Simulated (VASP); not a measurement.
# Cr4InCuSe8: magnetic orders, part 2 of 3

Wanted: the lowest of several collinear orders of Cr4InCuSe8. The start is a computed cell from the Materials Project.

VASP 6.6.1, plane waves and PAW; the level of theory is named at each step.

Still holding for the runs below: The magnetic state follows from one typed start and may not be the lowest.

So far: The structure; Magnetic order, start order ferro.

### 2. Magnetic order, start order ferro (continued)

Level of this step: PBE, DFT+U (Cr d 3.5 eV, Cu d 6 eV), spin-polarised, from parallel moments; plane waves and PAW (Cr_pv, In_d, Cu, Se) (VASP).

Spin density in the ac plane at fractional y = 0.139, with atoms of Se within 0.2 Å of it.

Ten even steps from '0' (-4.68 × 1e-2 e/Å³) to '9' (2.73 × 1e-2 e/Å³), each cell a mean:
```
666544568987544566666
666655567998765566666
666666666787766666666
666666665566555666666
666666655433334556666
565555654300001456655
345445665300430145654
237623566410793035664
326832467641374035775
523541468864100036787
742222468986410036898
865444467998643345799
776555566788765455678
665666666666666556666
434567765444456666655
212356765421235566654
324335665424324566654
447833565425864566665
556742456523675566666
665421367642234666666
665432467875323566666
```
Columns run along a (7.5 Å), rows up along c (7.5 Å). Atoms in or near the plane, at fractional coordinates: Se at (0.62, 0.62), Se at (0.14, 0.14), Se at (0.14, 0.58), Se at (0.58, 0.14).

Valence density in the ac plane at fractional y = 0.139, with atoms of Se within 0.2 Å of it. It is the smooth field of the valence electrons, not physical close to the nuclei.

Ten even steps from '0' (0.00 e/Å³) to '9' (0.91 e/Å³), each cell a mean:
```
632233211111233322489
631111111111111111258
431100000111100000124
332100001122210000012
343100001245531000012
576420001368874100013
788852001268567410013
774585201258206731013
682067311137625852112
477468521124788852111
247888521112356642111
113565321111122321111
111222211111111111011
222111111222100000011
454311112355320000012
788641112588752000013
786774112686685200013
671076312584058411112
585168421377248632112
368788521147878743333
335677421124677533466
```
Columns run along a (7.5 Å), rows up along c (7.5 Å). Atoms in or near the plane, at fractional coordinates: Se at (0.62, 0.62), Se at (0.14, 0.14), Se at (0.14, 0.58), Se at (0.58, 0.14).

The largest moment at the end is 3.26 μB, and the moments of the cell sum to 11.98 μB.

### 3. Magnetic order, start order ferri

This step: PBE, DFT+U (Cr d 3.5 eV, Cu d 6 eV), spin-polarised, from moments of both signs; plane waves and PAW (Cr_pv, In_d, Cu, Se) (VASP 6.6.1).

File INCAR:

```
SYSTEM = Cr4InCuSe8
PREC = Normal
ENCUT = 360
EDIFF = 1E-06
NELM = 150
ISMEAR = -1
SIGMA = 0.05
LREAL = .FALSE.
ALGO = Normal
GGA = PE
NBANDS = 79
ISPIN = 2
MAGMOM = 3 3 -3 -3 0 1 0 0 0 0 0 0 0 0
LDAU = .TRUE.
LDAUTYPE = 2
LDAUL = 2 -1 2 -1
LDAUU = 3.5 0 6 0
LDAUJ = 0 0 0 0
LDAUPRINT = 1
LASPH = .TRUE.
LMAXMIX = 4
LORBIT = 11
LWAVE = .FALSE.
LCHARG = .TRUE.
KPAR = 4
AMIX = 0.2
BMIX = 1E-04
AMIX_MAG = 0.8
BMIX_MAG = 1E-04
```

File POSCAR:

```
Cr4InCuSe8
1.0
    0.0000000000      5.3193774800      5.3193774800
    5.3193774800      0.0000000000      5.3193774800
    5.3193774800      5.3193774800      0.0000000000
Cr In Cu Se
4 1 1 8
Direct
    0.8613274600      0.3795575100      0.3795575100
    0.3795575100      0.3795575100      0.8613274600
    0.3795575100      0.3795575100      0.3795575100
    0.3795575100      0.8613274600      0.3795575100
    0.0000000000      0.0000000000      0.0000000000
    0.7500000000      0.7500000000      0.7500000000
    0.6169255000      0.1492235000      0.6169255000
    0.1391338300      0.1391338300      0.1391338300
    0.1391338300      0.1391338300      0.5825985100
    0.1391338300      0.5825985100      0.1391338300
    0.1492235000      0.6169255000      0.6169255000
    0.6169255000      0.6169255000      0.6169255000
    0.5825985100      0.1391338300      0.1391338300
    0.6169255000      0.6169255000      0.1492235000
```

File KPOINTS:

```
Automatic mesh
0
Gamma
4 4 4
0 0 0
```

PAW data sets: Cr_pv, In_d, Cu and Se (PBE family, release 64).

On the command line:

```
mpirun -np 4 vasp_std
```

The log of the run:

```text
[... set-up lines as in an earlier step ...]
 entering main loop
       N       E                     dE             d eps       ncg     rms          rms(c)
DAV:   1     0.115657650377E+04    0.11566E+04   -0.46649E+04  6368   0.121E+03
DAV:   2     0.100613227526E+03   -0.10560E+04   -0.10073E+04  5720   0.385E+02
DAV:   3    -0.586829298218E+02   -0.15930E+03   -0.14843E+03  7031   0.153E+02
DAV:   4    -0.698388779965E+02   -0.11156E+02   -0.10970E+02  7352   0.424E+01
DAV:   5    -0.703735298411E+02   -0.53465E+00   -0.53336E+00  8472   0.996E+00    0.259E+01
DAV:   6    -0.686601350162E+02    0.17134E+01   -0.34005E+01  7801   0.335E+01    0.157E+01
DAV:   7    -0.689813716055E+02   -0.32124E+00   -0.48125E+00  8123   0.269E+01    0.101E+01
DAV:   8    -0.691326235933E+02   -0.15125E+00   -0.15887E+00  8672   0.126E+01    0.706E+00
DAV:   9    -0.692404577567E+02   -0.10783E+00   -0.47969E-01  6912   0.316E+00    0.424E+00
DAV:  10    -0.692742627139E+02   -0.33805E-01   -0.82354E-02  7952   0.304E+00    0.162E+00
DAV:  11    -0.692845201061E+02   -0.10257E-01   -0.27351E-02  8489   0.185E+00    0.437E-01
DAV:  12    -0.692855403583E+02   -0.10203E-02   -0.49385E-03  8080   0.422E-01    0.267E-01
DAV:  13    -0.692858295698E+02   -0.28921E-03   -0.15268E-03  7568   0.208E-01    0.161E-01
DAV:  14    -0.692860173412E+02   -0.18777E-03   -0.51205E-04  7280   0.119E-01    0.107E-01
DAV:  15    -0.692861145173E+02   -0.97176E-04   -0.11200E-04  9144   0.801E-02    0.580E-02
DAV:  16    -0.692861525476E+02   -0.38030E-04   -0.46491E-05  8456   0.388E-02    0.216E-02
DAV:  17    -0.692861530714E+02   -0.52381E-06   -0.12320E-05  6872   0.166E-02    0.832E-03
DAV:  18    -0.692861540309E+02   -0.95950E-06   -0.30832E-06  5624   0.122E-02
   1 F= -.69286154E+02 E0= -.69285953E+02  d E =-.402386E-03  mag=    -0.0000
```

The job ended after 91 s (4 MPI ranks of Intel Xeon 6975P-C (Granite Rapids), shared host; peak memory 2 GiB; 5.9 min of CPU time).

Parts of OUTCAR (step 3):

```text
The static configuration has the point symmetry T_d .

 Found     18 irreducible k-points:

   k-points           NKPTS =     18   k-points in BZ     NKDIM =     18   number of bands    NBANDS=     79

   NELECT =     120.0000    total number of electrons

atom =   1  type =  1  l = 2

 onsite density matrix

spin component  1

  0.9130  0.0037  0.0046 -0.0034 -0.0024
  0.0037  0.9130  0.0044  0.0034 -0.0028
  0.0046  0.0044  0.4201 -0.0051  0.0109
 -0.0034  0.0034 -0.0051  0.9100 -0.0088
 -0.0024 -0.0028  0.0109 -0.0088  0.4327

spin component  2

  0.0254 -0.0005 -0.0014  0.0003 -0.0004
 -0.0005  0.0254 -0.0003 -0.0003  0.0014
 -0.0014 -0.0003  0.1901 -0.0001 -0.0048
  0.0003 -0.0003 -0.0001  0.0287 -0.0002
 -0.0004  0.0014 -0.0048 -0.0002  0.1846

 occupancies and eigenvectors

  o =  0.0249  v =  0.0000  0.0000  0.0000  0.0000  0.0000  0.7071  0.7071  0.0071  0.0000 -0.0041      0.0000  0.0000  0.0000  0.0000  0.0000  0.0000  0.0000  0.0000  0.0000  0.0000
  o =  0.0259  v =  0.0000  0.0000  0.0000  0.0000  0.0000 -0.6999  0.6999 -0.0046  0.1418 -0.0080      0.0000  0.0000  0.0000  0.0000  0.0000  0.0000  0.0000  0.0000  0.0000  0.0000
  o =  0.0288  v =  0.0000  0.0000  0.0000  0.0000  0.0000  0.1003 -0.1003  0.0015  0.9899  0.0025      0.0000  0.0000  0.0000  0.0000  0.0000  0.0000  0.0000  0.0000  0.0000  0.0000
  o =  0.1819  v =  0.0000  0.0000  0.0000  0.0000  0.0000 -0.0068  0.0068  0.5000 -0.0016  0.8660      0.0000  0.0000  0.0000  0.0000  0.0000  0.0000  0.0000  0.0000  0.0000  0.0000
  o =  0.1929  v =  0.0000  0.0000  0.0000  0.0000  0.0000  0.0058  0.0058 -0.8660 -0.0000  0.5000      0.0000  0.0000  0.0000  0.0000  0.0000  0.0000  0.0000  0.0000  0.0000  0.0000
  o =  0.4137  v = -0.0104 -0.0104  0.8659 -0.0000 -0.4999  0.0000  0.0000  0.0000  0.0000  0.0000      0.0000  0.0000  0.0000  0.0000  0.0000  0.0000  0.0000  0.0000  0.0000  0.0000
  o =  0.4388  v = -0.0003  0.0003  0.4999  0.0215  0.8658  0.0000  0.0000  0.0000  0.0000  0.0000      0.0000  0.0000  0.0000  0.0000  0.0000  0.0000  0.0000  0.0000  0.0000  0.0000
  o =  0.9050  v =  0.5247 -0.5247 -0.0070  0.6702 -0.0122  0.0000  0.0000  0.0000  0.0000  0.0000      0.0000  0.0000  0.0000  0.0000  0.0000  0.0000  0.0000  0.0000  0.0000  0.0000
  o =  0.9145  v = -0.4740  0.4740 -0.0081  0.7419 -0.0140  0.0000  0.0000  0.0000  0.0000  0.0000      0.0000  0.0000  0.0000  0.0000  0.0000  0.0000  0.0000  0.0000  0.0000  0.0000
  o =  0.9168  v = -0.7070 -0.7070 -0.0127 -0.0000  0.0073  0.0000  0.0000  0.0000  0.0000  0.0000      0.0000  0.0000  0.0000  0.0000  0.0000  0.0000  0.0000  0.0000  0.0000  0.0000

atom =   2  type =  1  l = 2

 onsite density matrix

spin component  1

  0.9130  0.0037 -0.0046  0.0034  0.0024
  0.0037  0.9130 -0.0044 -0.0034  0.0028
 -0.0046 -0.0044  0.4201 -0.0051  0.0109
  0.0034 -0.0034 -0.0051  0.9100 -0.0088
  0.0024  0.0028  0.0109 -0.0088  0.4327

spin component  2

  0.0254 -0.0005  0.0014 -0.0003  0.0004
 -0.0005  0.0254  0.0003  0.0003 -0.0014
  0.0014  0.0003  0.1901 -0.0001 -0.0048
 -0.0003  0.0003 -0.0001  0.0287 -0.0002
  0.0004 -0.0014 -0.0048 -0.0002  0.1846

 occupancies and eigenvectors

  o =  0.0249  v =  0.0000  0.0000  0.0000  0.0000  0.0000 -0.7071 -0.7071  0.0071  0.0000 -0.0041      0.0000  0.0000  0.0000  0.0000  0.0000  0.0000  0.0000  0.0000  0.0000  0.0000
  o =  0.0259  v =  0.0000  0.0000  0.0000  0.0000  0.0000  0.6999 -0.6999 -0.0046  0.1418 -0.0080      0.0000  0.0000  0.0000  0.0000  0.0000  0.0000  0.0000  0.0000  0.0000  0.0000
  o =  0.0288  v =  0.0000  0.0000  0.0000  0.0000  0.0000 -0.1003  0.1003  0.0015  0.9899  0.0025      0.0000  0.0000  0.0000  0.0000  0.0000  0.0000  0.0000  0.0000  0.0000  0.0000
  o =  0.1819  v =  0.0000  0.0000  0.0000  0.0000  0.0000  0.0068 -0.0068  0.5000 -0.0016  0.8660      0.0000  0.0000  0.0000  0.0000  0.0000  0.0000  0.0000  0.0000  0.0000  0.0000
  o =  0.1929  v =  0.0000  0.0000  0.0000  0.0000  0.0000 -0.0058 -0.0058 -0.8660  0.0000  0.5000      0.0000  0.0000  0.0000  0.0000  0.0000  0.0000  0.0000  0.0000  0.0000  0.0000
  o =  0.4137  v = -0.0104 -0.0104 -0.8659  0.0000  0.4999  0.0000  0.0000  0.0000  0.0000  0.0000      0.0000  0.0000  0.0000  0.0000  0.0000  0.0000  0.0000  0.0000  0.0000  0.0000
  o =  0.4388  v =  0.0003 -0.0003  0.4999  0.0215  0.8658  0.0000  0.0000  0.0000  0.0000  0.0000      0.0000  0.0000  0.0000  0.0000  0.0000  0.0000  0.0000  0.0000  0.0000  0.0000
  o =  0.9050  v =  0.5247 -0.5247  0.0070 -0.6702  0.0122  0.0000  0.0000  0.0000  0.0000  0.0000      0.0000  0.0000  0.0000  0.0000  0.0000  0.0000  0.0000  0.0000  0.0000  0.0000
  o =  0.9145  v = -0.4740  0.4740  0.0081 -0.7419  0.0140  0.0000  0.0000  0.0000  0.0000  0.0000      0.0000  0.0000  0.0000  0.0000  0.0000  0.0000  0.0000  0.0000  0.0000  0.0000
  o =  0.9168  v = -0.7070 -0.7070  0.0127 -0.0000 -0.0073  0.0000  0.0000  0.0000  0.0000  0.0000      0.0000  0.0000  0.0000  0.0000  0.0000  0.0000  0.0000  0.0000  0.0000  0.0000

atom =   3  type =  1  l = 2

 onsite density matrix

spin component  1

  0.0254  0.0005  0.0014  0.0003  0.0004
  0.0005  0.0254 -0.0003  0.0003  0.0014
  0.0014 -0.0003  0.1901  0.0001 -0.0047
  0.0003  0.0003  0.0001  0.0287  0.0002
  0.0004  0.0014 -0.0047  0.0002  0.1846

spin component  2

  0.9130 -0.0037 -0.0046 -0.0034  0.0024
[...]
o =  0.9476  v =  0.0000  0.0000  0.0000  0.0000  0.0000 -0.7071 -0.7071 -0.0000  0.0000  0.0000      0.0000  0.0000  0.0000  0.0000  0.0000  0.0000  0.0000  0.0000  0.0000  0.0000
  o =  0.9486  v =  0.0000 -0.0000 -0.8660 -0.0000  0.5000  0.0000  0.0000  0.0000  0.0000  0.0000      0.0000  0.0000  0.0000  0.0000  0.0000  0.0000  0.0000  0.0000  0.0000  0.0000
  o =  0.9486  v =  0.0000  0.0000  0.0000  0.0000  0.0000  0.0000  0.0000 -0.8660 -0.0000  0.5000      0.0000  0.0000  0.0000  0.0000  0.0000  0.0000  0.0000  0.0000  0.0000  0.0000
  o =  0.9530  v =  0.0000  0.0000  0.0000  0.0000  0.0000  0.0000 -0.0000  0.3753 -0.6608  0.6500      0.0000  0.0000  0.0000  0.0000  0.0000  0.0000  0.0000  0.0000  0.0000  0.0000
  o =  0.9530  v =  0.0000  0.0000  0.3753  0.6608  0.6500  0.0000  0.0000  0.0000  0.0000  0.0000      0.0000  0.0000  0.0000  0.0000  0.0000  0.0000  0.0000  0.0000  0.0000  0.0000

 E-fermi :   4.7934

 spin component 1
 k-point     1 :       0.0000    0.0000    0.0000
  band No.  band energies     occupation
    ...
     56       3.1807      1.00000
     57       3.2778      1.00000
     58       4.4755      0.99827
     59       4.5032      0.99699
     60       4.5594      0.99079
     61       5.0770      0.00343
     62       6.1585      0.00000
     63       6.2806      0.00000
     64       6.2840      0.00000
     65       6.5191      0.00000
    ...

 k-point     2 :       0.2500    0.0000    0.0000
  band No.  band energies     occupation
    ...
     56       3.2295      1.00000
     57       3.3210      1.00000
     58       3.6408      1.00000
     59       4.3482      0.99986
     60       4.4182      0.99945
     61       5.7141      0.00000
     62       5.8783      0.00000
     63       6.1936      0.00000
     64       6.2432      0.00000
     65       6.2898      0.00000
    ...

 k-point     3 :       0.0000    0.2500    0.0000
  band No.  band energies     occupation
    ...
     56       3.2545      1.00000
     57       3.3888      1.00000
     58       3.6090      1.00000
     59       4.3247      0.99992
     60       4.4125      0.99951
     61       5.4615      0.00000
     62       5.9446      0.00000
     63       6.1822      0.00000
     64       6.2468      0.00000
     65       6.2975      0.00000
    ...

 k-point     4 :       0.5000    0.0000    0.0000
  band No.  band energies     occupation
    ...
     56       3.2203      1.00000
     57       3.5829      1.00000
     58       3.6004      1.00000
     59       4.0283      1.00000
     60       4.1098      1.00000
     61       5.6929      0.00000
     62       5.8107      0.00000
     63       6.0020      0.00000
     64       6.1811      0.00000
     65       6.4967      0.00000
    ...

  Total        6.1689745      6.5241826      6.1689745      0.0000000      0.0000000      0.0023861
  in kB       32.8330429     34.7235617     32.8330429      0.0000000      0.0000000      0.0126997
  external PRESSURE =      33.4632158 kB  Pullay stress =       0.0000000 kB

 POSITION                                       TOTAL-FORCE (eV/Angst)
 -----------------------------------------------------------------------------------
      4.03802      6.60074      6.60074         0.060006     -0.075204     -0.060006
      6.60074      6.60074      4.03802        -0.060006     -0.075204      0.060006
      4.03802      4.03802      4.03802         0.059751      0.074899      0.059751
      6.60074      4.03802      6.60074        -0.059751      0.074899     -0.059751
      0.00000      0.00000      0.00000        -0.000000      0.000014     -0.000000
      7.97907      7.97907      7.97907        -0.000000      0.000424     -0.000000
      4.07544      6.56332      4.07544        -0.172909      0.223752     -0.172909
      1.48021      1.48021      1.48021        -0.031921     -0.031657     -0.031921
      3.83917      3.83917      1.48021         0.031943      0.031814     -0.031943
      3.83917      1.48021      3.83917         0.031921     -0.031657      0.031921
      6.56332      4.07544      4.07544         0.172942     -0.223823     -0.172942
      6.56332      6.56332      6.56332         0.172909      0.223752      0.172909
      1.48021      3.83917      3.83917        -0.031943      0.031814      0.031943
      4.07544      4.07544      6.56332        -0.172942     -0.223823      0.172942
 -----------------------------------------------------------------------------------
    total drift:                                0.000081     -0.000520      0.000089

  FREE ENERGIE OF THE ION-ELECTRON SYSTEM (eV)
  ---------------------------------------------------
  free  energy   TOTEN  =       -69.2861540309 eV

  energy  without entropy=      -69.2857516450  energy(sigma->0) =      -69.28595284

 total charge
# of ion       s       p       d       tot
------------------------------------------
    1        0.275   6.251   4.020  10.545
    2        0.275   6.251   4.020  10.545
    3        0.275   6.251   4.020  10.545
    4        0.275   6.251   4.020  10.545
    5        0.823   0.697   9.915  11.434
    6        0.326   0.277   9.456  10.059
    7        1.444   2.418   0.036   3.898
    8        1.448   2.427   0.032   3.907
    9        1.448   2.427   0.032   3.907
   10        1.448   2.427   0.032   3.907
   11        1.444   2.418   0.036   3.898
   12        1.444   2.418   0.036   3.898
   13        1.448   2.427   0.032   3.907
   14        1.444   2.418   0.036   3.898
--------------------------------------------------
tot         13.818  45.355  35.720  94.893

 magnetization (x)
# of ion       s       p       d       tot
------------------------------------------
    1        0.030   0.030   3.126   3.186
    2        0.030   0.030   3.126   3.186
    3       -0.030  -0.030  -3.126  -3.186
    4       -0.030  -0.030  -3.126  -3.186
    5        0.000  -0.000  -0.000  -0.000
    6       -0.000  -0.000   0.000   0.000
    7       -0.003  -0.056   0.002  -0.057
    8       -0.002  -0.037   0.002  -0.037
    9        0.002   0.037  -0.002   0.037
   10       -0.002  -0.037   0.002  -0.037
   11        0.003   0.056  -0.002   0.057
   12       -0.003  -0.056   0.002  -0.057
   13        0.002   0.037  -0.002   0.037
   14        0.003   0.056  -0.002   0.057
--------------------------------------------------
tot          0.000   0.000   0.000   0.000

[... 6 parts as in an earlier step ...]

[... 9 further parts left out ...]
```

Numbers from this step:

| Item | Value |
| --- | --- |
| electronic cycles | 18 |
| free energy (TOTEN) | -69.2862 eV |
| energy at zero smearing | -69.2860 eV |
| Fermi energy | 4.793 eV |
| gap on the k-mesh | 0.4944 eV |
| least direct gap on the k-mesh | 0.5176 eV |

Spin moment in the PAW sphere by atom:

```tsv
atom	spin moment in the PAW sphere (μB)
Cr1	3.19
Cr2	3.19
Cr3	-3.19
Cr4	-3.19
In5	0.00
Cu6	0.00
Se7	-0.06
Se8	-0.04
Se9	0.04
Se10	-0.04
Se11	0.06
Se12	-0.06
Se13	0.04
Se14	0.06
```

Force by atom:

```tsv
atom	x (eV/Å)	y (eV/Å)	z (eV/Å)	size
Cr1	0.060	-0.075	-0.060	0.113
Cr2	-0.060	-0.075	0.060	0.113
Cr3	0.060	0.075	0.060	0.113
Cr4	-0.060	0.075	-0.060	0.113
In5	0.000	0.000	0.000	0.000
Cu6	0.000	0.000	0.000	0.000
Se7	-0.173	0.224	-0.173	0.331
Se8	-0.032	-0.032	-0.032	0.055
Se9	0.032	0.032	-0.032	0.055
Se10	0.032	-0.032	0.032	0.055
Se11	0.173	-0.224	-0.173	0.332
Se12	0.173	0.224	0.173	0.331
Se13	-0.032	0.032	0.032	0.055
Se14	-0.173	-0.224	0.173	0.332
```

Spin density in the ac plane at fractional y = 0.139, with atoms of Se within 0.2 Å of it.

Ten even steps from '_' (-4.77 × 1e-2 e/Å³) to '@' (2.93 × 1e-2 e/Å³), each cell a mean:
```
******++======**%%@@%%##**++++************
********++++++**##%%%%%%##****************
**********++++****########****************
**************++++++++++******************
**************++++==::::==****************
**************++++==..__::++**************
++**********++++++++--::--**************++
==++++******++++++**########**++********++
==--==++####**++++++##@@@@##--::==**####**
++====**%%@@**++====**%%@@##::__::++##%%##
##++++**@@@@%%++==--==**####--..::++##%%%%
%%******##%%##**==----==++**++====++##%%@@
####************++======++++++++++++**##%%
********++++++******++++++++++++++++******
====++**++++++++**##%%****++++******++++==
::::==****++++++**%%@@@@##**********++++==
::::==####**++++**##@@%%##************++==
++==**####**************++**************++
********====++******++====++**************
**##**==::::==**##**++==--++**************
******++::::==**##%%##++====++************
```
Columns run along a (7.5 Å), rows up along c (7.5 Å). Atoms in or near the plane, at fractional coordinates: Se at (0.62, 0.62), Se at (0.14, 0.14), Se at (0.14, 0.58), Se at (0.58, 0.14).

Valence density in the ac plane at fractional y = 0.139, with atoms of Se within 0.2 Å of it. It is the smooth field of the valence electrons, not physical close to the nuclei.

Ten even steps from '_' (0.00 e/Å³) to '@' (0.91 e/Å³), each cell a mean:
```
**--::::----::..........::------::::==%%@@
**--................................::++%%
==--....__________........__________..::==
----::..________....::::::..__________..::
--==--..________..::==++++--..________..::
++##**==::______..--**%%%%##==..______..--
##%%%%%%++::____..::**%%++**##==..____..--
####==++%%++::__..::++%%::__**##--..__..--
**%%::__**##--......--##**::++%%++::....::
==####==**%%++::....::==##%%%%%%++::......
::==##%%%%%%++::......::--++****==::......
....--++**++--::..........::::--::........
......::::::::......................__....
::::::............::::::..____________....
==++==--........::--++++--::__________..::
##%%%%**==......::++%%%%##++::________..--
##%%**####==....::**%%****%%++::______..--
**##..__##**--..::++%%==__++%%==........::
++%%++..**%%==::..--####::==%%**--::....::
--**%%##%%%%++::....==##%%##%%##==--------
----++**####==::....::==**####++----==****
```
Columns run along a (7.5 Å), rows up along c (7.5 Å). Atoms in or near the plane, at fractional coordinates: Se at (0.62, 0.62), Se at (0.14, 0.14), Se at (0.14, 0.58), Se at (0.58, 0.14).

The largest moment at the end is 3.19 μB, and the moments of the cell sum to 0.00 μB.

[end of part 2 of 3]

[Lines on the potential files, build, host, timing and source positions are cut from VASP's logs without a mark.]

[Logs are printed without paths, hosts, clocks, repeated set-up lines and the standing remarks that a program may print on its own settings, such as how far it seeks lower states.]

[Hosts, paths, dates, database ids (printed as entryN), source tags and the programs' standing remarks are cut or masked in the printed files.]

[Runs that stopped without an error message from VASP are left out.]

[In band tables of VASP the shares of atoms and orbitals are scaled to a sum of 1 inside the atoms' spheres.]
